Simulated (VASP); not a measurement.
# CdF2 (Fm-3m) in VASP: single point with PBE

Aim: the single point of CdF2 with PBE.

Everything below comes from runs of VASP 6.6.1. Logs are shortened: lines on timing, memory, paths and dates and some standing lists are left out, and cuts for length are marked.

### 1 The cell of the first run

The structure is cubic, space group Fm-3m (No. 225). Conventional cell: a = 5.388 Å, b = 5.388 Å, c = 5.388 Å, α = 90.00°, β = 90.00°, γ = 90.00°. Cd (site symmetry m-3m) has 8 F at 2.33 Å within 3.1 Å. Within 3.1 Å of F (site symmetry -43m) lie 4 Cd at 2.33 Å and 6 F at 2.69 Å.

### 2 Single point, PBE

The input, INCAR:

```
ALGO     = Normal         # electronic algorithm
EDIFF    = 1E-7           # SCF threshold, eV
ENCUT    = 520            # plane-wave cutoff, eV
GGA      = PE             # functional
ISIF     = 2              # what is computed and relaxed
ISMEAR   = 0              # smearing method
LASPH    = True           # aspherical terms in the spheres
LCHARG   = False          # write CHGCAR
LREAL    = False          # projectors in reciprocal space
LUSENCCL = False        
LWAVE    = False          # write WAVECAR
NBANDS   = 20             # bands
NELM     = 100            # most SCF steps
PREC     = Accurate       # precision mode
SIGMA    = 0.01           # smearing width, eV
```

The input, KPOINTS:

```
k-points
0
Gamma
  4 4 4
```

The input, POSCAR:

```
CdF2
1.0
    0.0000000000      2.6940000000      2.6940000000
    2.6940000000      0.0000000000      2.6940000000
    2.6940000000      2.6940000000      0.0000000000
Cd F
1 2
Direct
    0.0000000000      0.0000000000      0.0000000000
    0.2500000000      0.2500000000      0.2500000000
    0.7500000000      0.7500000000      0.7500000000
```

Potentials or basis: VASP PAW PBE potentials, release 64 (Cd, F).

Command:

```sh
cat potpaw_PBE.64/Cd/POTCAR potpaw_PBE.64/F/POTCAR > POTCAR
mpirun -np 1 vasp_std > vasp.out
```

OUTCAR:

```text
EDIFF = 1E-7
   ENCUT = 520
   GGA = PE
   ISIF = 2
   ISMEAR = 0
   LASPH = True
   LREAL = False
   NELM = 100
   PREC = Accurate

 ion  position               nearest neighbor table
   1  0.000  0.000  0.000-   3 2.33   3 2.33   3 2.33   2 2.33   3 2.33   2 2.33   2 2.33   2 2.33

   2  0.250  0.250  0.250-   1 2.33   1 2.33   1 2.33   1 2.33
   3  0.750  0.750  0.750-   1 2.33   1 2.33   1 2.33   1 2.33

  LATTYP: Found a face centered cubic cell.
 ALAT       =     5.3880000000

  Lattice vectors:

 A1 = (   0.0000000000,   2.6940000000,   2.6940000000)
 A2 = (   2.6940000000,   0.0000000000,   2.6940000000)
 A3 = (   2.6940000000,   2.6940000000,   0.0000000000)

Analysis of symmetry for initial positions (statically):
=====================================================================
 Subroutine PRICEL returns:
 Original cell was already a primitive cell.

 Routine SETGRP: Setting up the symmetry group for a
 face centered cubic supercell.

 Subroutine GETGRP returns: Found 48 space group operations
 (whereof 48 operations were pure point group operations)
 out of a pool of 48 trial point group operations.

The static configuration has the point symmetry O_h .

Analysis of symmetry for dynamics (positions and initial velocities):
=====================================================================
 Subroutine PRICEL returns:
 Original cell was already a primitive cell.

 Routine SETGRP: Setting up the symmetry group for a
 face centered cubic supercell.

 Subroutine GETGRP returns: Found 48 space group operations
 (whereof 48 operations were pure point group operations)
 out of a pool of 48 trial point group operations.

The dynamic configuration has the point symmetry O_h .

 Subroutine INISYM returns: Found 48 space group operations
 (whereof 48 operations are pure point group operations),
 and found     1 'primitive' translations

----------------------------------------------------------------------------------------

                                     Primitive cell

  volume of cell :      39.1041

  direct lattice vectors                    reciprocal lattice vectors
     0.000000000  2.694000000  2.694000000    -0.185597624  0.185597624  0.185597624
     2.694000000  0.000000000  2.694000000     0.185597624 -0.185597624  0.185597624
     2.694000000  2.694000000  0.000000000     0.185597624  0.185597624 -0.185597624

  length of vectors
     3.809891337  3.809891337  3.809891337     0.321464515  0.321464515  0.321464515

  position of ions in fractional coordinates (direct lattice)
     0.000000000  0.000000000  0.000000000
     0.250000000  0.250000000  0.250000000
     0.750000000  0.750000000  0.750000000

  ion indices of the primitive-cell ions
   primitive index   ion index
                 1           1
                 2           2
                 3           3

----------------------------------------------------------------------------------------

 KPOINTS: k-points

Automatic generation of k-mesh.
 Grid dimensions read from file:
 generate k-points for:    4    4    4

 Generating k-lattice:

  Cartesian coordinates                     Fractional coordinates (reciprocal lattice)
    -0.046399406  0.046399406  0.046399406     0.250000000  0.000000000  0.000000000
     0.046399406 -0.046399406  0.046399406     0.000000000  0.250000000  0.000000000
     0.046399406  0.046399406 -0.046399406     0.000000000  0.000000000  0.250000000

  Length of vectors
     0.080366129  0.080366129  0.080366129

  Shift w.r.t. Gamma in fractional coordinates (k-lattice)
     0.000000000  0.000000000  0.000000000

 Subroutine IBZKPT returns following result:
 ===========================================

 Found      8 irreducible k-points:

 Following reciprocal coordinates:
            Coordinates               Weight
  0.000000  0.000000  0.000000      1.000000
  0.250000  0.000000  0.000000      8.000000
  0.500000  0.000000  0.000000      4.000000
  0.250000  0.250000  0.000000      6.000000
  0.500000  0.250000  0.000000     24.000000
 -0.250000  0.250000  0.000000     12.000000
  0.500000  0.500000  0.000000      3.000000
 -0.250000  0.500000  0.250000      6.000000
   k-points           NKPTS =      8   k-points in BZ     NKDIM =      8   number of bands    NBANDS=     20
   number of dos      NEDOS =    301   number of ions     NIONS =      3
   total plane-waves  NPLWV =  21952
   dimension x,y,z NGX =    28 NGY =   28 NGZ =   28
   dimension x,y,z NGXF=    56 NGYF=   56 NGZF=   56
   ions per type =               1   2
   NGX,Y,Z   is equivalent  to a cutoff of  12.22, 12.22, 12.22 a.u.
   NGXF,Y,Z  is equivalent  to a cutoff of  24.44, 24.44, 24.44 a.u.
 SYSTEM =  unknown system
   PREC   = accura    normal or accurate (medium, high low for compatibility)
   ISTART =      0    job   : 0-new  1-cont  2-samecut
   ICHARG =      2    charge: 1-file 2-atom 10-const
   ISPIN  =      1    spin polarized calculation?
   LNONCOLLINEAR =      F non collinear calculations
   LSORBIT =      F    spin-orbit coupling
   LASPH  =      T    aspherical Exc in radial PAW
   ENCUT  =  520.0 eV  38.22 Ry    6.18 a.u.   7.08  7.08  7.08*2*pi/ulx,y,z
   NELM   =    100;   NELMIN=  2; NELMDL= -5     # of ELM steps
   EDIFF  = 0.1E-06   stopping-criterion for ELM
   LREAL  =      F    real-space projection
   EDIFFG = 0.1E-05   stopping-criterion for IOM
   NSW    =      0    number of steps for IOM
   IBRION =     -1    ionic relax: 0-MD 1-quasi-New 2-CG
   NFREE  =      0    steps in history (QN), initial steepest desc. (CG)
   ISIF   =      2    stress and relaxation
   ISYM   =      2    0-nonsym 1-usesym 2-fastsym
   POTIM  = 0.5000    time-step for ionic-motion
   TEBEG  =    0.0;   TEEND  =   0.0 temperature during run
   PSTRESS=    0.0 pullay stress
   NELECT =      26.0000    total number of electrons
   NUPDOWN=      -1.0000    fix difference up-down
   EMIN   =  10.00;   EMAX   =-10.00  energy-range for DOS
   EFERMI =   0.00;   METHOD = LEGACY
   ISMEAR =     0;   SIGMA  =   0.01  broadening in eV -4-tet -1-fermi 0-gaus
   EFERMI_NEDOS =   21; number of points for ismear=-14 and -15
   IALGO  =     38    algorithm
   IMIX   =      4    mixing-type and parameters
     AMIX     =   0.40;   BMIX     =  1.00
     AMIX_MAG =   1.60;   BMIX_MAG =  1.00
  volume/ion in A,a.u.               =      13.03        87.96
  Fermi-wavevector in a.u.,A,eV,Ry     =   1.428867  2.700166 27.778468  2.041660
  Thomas-Fermi vector in A             =   2.548882
   LORBIT       =      0    0 simple, 1 ext, 2 COOP (PROOUT), +10 PAW based schemes
   GGA     = PE    functional components
   LHFCALC =     F    Hartree Fock is set to
   AEXX    =    0.0000 exact exchange contribution
   IVDW    =     0    specifies the selected vdW correction
   LEPSILON=     F    determine dielectric tensor
   LRPA    =     F    only Hartree local field effects (RPA)
 non-spin polarized calculation
 Gauss-broadening in eV      SIGMA  =   0.01
  energy-cutoff  :      520.00
  volume of cell :       39.10
 maximum number of plane-waves:      1067
   NGX = 15   NGY = 15   NGZ = 15

 number of electron      25.9999990 magnetization

 Free energy of the ion-electron system (eV)
  ---------------------------------------------------
  ext. energy  EPLUGINS =         0.00000000
  ---------------------------------------------------
  free energy    TOTEN  =       -10.85845385 eV

  energy without entropy =      -10.85845385  energy(sigma->0) =      -10.85845385

 E-fermi :  -1.2514     XC(G=0): -10.4118

 val. band max:       -1.3103961844   @ k =  -0.2500   0.5000   0.2500
 cond. band min:       1.7567782353   @ k =   0.0000   0.0000   0.0000
 fundamental gap:      3.0671744197
 Fermi energy:        -1.2513946955

 k-point     1 :       0.0000    0.0000    0.0000
  band No.  band energies     occupation
      1     -22.1156      2.00000
      2     -21.0107      2.00000
      3      -6.9267      2.00000
      4      -6.9267      2.00000
      5      -6.9267      2.00000
      6      -5.7194      2.00000
[... 12 lines left out ...]
     19      18.5866      0.00000
     20      18.5866      0.00000

 k-point     2 :       0.2500    0.0000    0.0000
  band No.  band energies     occupation
      1     -21.9313      2.00000
      2     -21.1745      2.00000
      3      -6.7319      2.00000
      4      -6.7319      2.00000
      5      -6.3159      2.00000
      6      -5.7518      2.00000
[... 12 lines left out ...]
     19      17.5206      0.00000
     20      18.2713      0.00000

 k-point     3 :       0.5000    0.0000    0.0000
  band No.  band energies     occupation
      1     -21.5772      2.00000
      2     -21.5027      2.00000
      3      -6.5869      2.00000
      4      -6.5869      2.00000
      5      -5.6485      2.00000
      6      -5.6485      2.00000
[... 12 lines left out ...]
     19      16.8755      0.00000
     20      17.4481      0.00000

 k-point     4 :       0.2500    0.2500    0.0000
  band No.  band energies     occupation
      1     -21.8893      2.00000
      2     -21.2018      2.00000
      3      -6.5836      2.00000
      4      -6.5836      2.00000
      5      -6.2010      2.00000
      6      -6.0833      2.00000
[... 12 lines left out ...]
     19      19.1700      0.00000
     20      19.9813      0.00000

 k-point     5 :       0.5000    0.2500    0.0000
  band No.  band energies     occupation
      1     -21.6358      2.00000
      2     -21.4188      2.00000
      3      -6.4632      2.00000
      4      -6.3166      2.00000
      5      -5.9719      2.00000
      6      -5.6651      2.00000
[... 12 lines left out ...]
     19      18.6083      0.00000
     20      20.0614      0.00000

 k-point     6 :      -0.2500    0.2500    0.0000
  band No.  band energies     occupation
      1     -21.7080      2.00000
      2     -21.3635      2.00000
      3      -6.5460      2.00000
      4      -6.4180      2.00000
      5      -5.8954      2.00000
      6      -5.7765      2.00000
[... 12 lines left out ...]
     19      16.8524      0.00000
     20      20.7928      0.00000

 k-point     7 :       0.5000    0.5000    0.0000
  band No.  band energies     occupation
      1     -21.6467      2.00000
      2     -21.3832      2.00000
      3      -6.7140      2.00000
      4      -5.9696      2.00000
      5      -5.9696      2.00000
      6      -5.6038      2.00000
[... 12 lines left out ...]
     19      18.1434      0.00000
     20      20.1275      0.00000

 k-point     8 :      -0.2500    0.5000    0.2500
  band No.  band energies     occupation
      1     -21.5178      2.00000
      2     -21.5178      2.00000
      3      -6.3454      2.00000
      4      -5.9857      2.00000
      5      -5.9642      2.00000
      6      -5.8161      2.00000
[... 12 lines left out ...]
     19      17.9660      0.00000
     20      20.0416      0.00000

------------------------ aborting loop because EDIFF is reached ----------------------------------------

  FORCE on cell =-STRESS in cart. coord.  units (eV):
  Direction    XX          YY          ZZ          XY          YZ          ZX
  --------------------------------------------------------------------------------------
  -------------------------------------------------------------------------------------
  Total        1.5112360      1.5112360      1.5112360      0.0000000      0.0000000     -0.0000000
  in kB       61.9184530     61.9184530     61.9184530      0.0000000      0.0000000     -0.0000000
  external PRESSURE =      61.9184530 kB  Pullay stress =       0.0000000 kB

 VOLUME and BASIS-vectors are now :
 -----------------------------------------------------------------------------
  energy-cutoff  :      520.00
  volume of cell :       39.10
      direct lattice vectors                 reciprocal lattice vectors
     0.000000000  2.694000000  2.694000000    -0.185597624  0.185597624  0.185597624
     2.694000000  0.000000000  2.694000000     0.185597624 -0.185597624  0.185597624
     2.694000000  2.694000000  0.000000000     0.185597624  0.185597624 -0.185597624

 POSITION                                       TOTAL-FORCE (eV/Angst)
 -----------------------------------------------------------------------------------
      0.00000      0.00000      0.00000         0.000000      0.000000      0.000000
      1.34700      1.34700      1.34700         0.000000     -0.000000     -0.000000
      4.04100      4.04100      4.04100        -0.000000      0.000000      0.000000
 -----------------------------------------------------------------------------------
    total drift:                                0.000000      0.000000      0.000000

  FREE ENERGIE OF THE ION-ELECTRON SYSTEM (eV)
  ---------------------------------------------------
  free  energy   TOTEN  =       -10.8584538496 eV

  energy  without entropy=      -10.8584538496  energy(sigma->0) =      -10.85845385
```

It took 21 s on 1 × NVIDIA H100 80GB with 1 thread of AMD EPYC 7R13 (Zen 3), shared host; peak memory 1.2 GiB.

What came out:

```
Free energy            : -10.8585 eV
Pressure               : 6.2 GPa
Band gap on the k mesh : 3.07 eV (least direct gap 3.57 eV)
```

Levels at points of the mesh, in eV from the valence-band top:
| k point | band 10 | band 11 | band 12 | band 13 | band 14 | band 15 | band 16 | band 17 |
| --- | --- | --- | --- | --- | --- | --- | --- | --- |
| (0.00, 0.00, 0.00) | -0.97 | -0.50 | -0.50 | -0.50 | 3.07 | 12.70 | 12.70 | 12.70 |
| (0.50, 0.00, 0.00) | -1.84 | -1.84 | -0.40 | -0.40 | 7.17 | 9.16 | 14.50 | 14.50 |
| (0.50, 0.50, 0.00) | -2.96 | -0.50 | -0.09 | -0.09 | 8.00 | 9.65 | 11.92 | 14.28 |

Caveat: the k points lie up to 0.50 Å⁻¹ apart. A k mesh can miss the band edges.
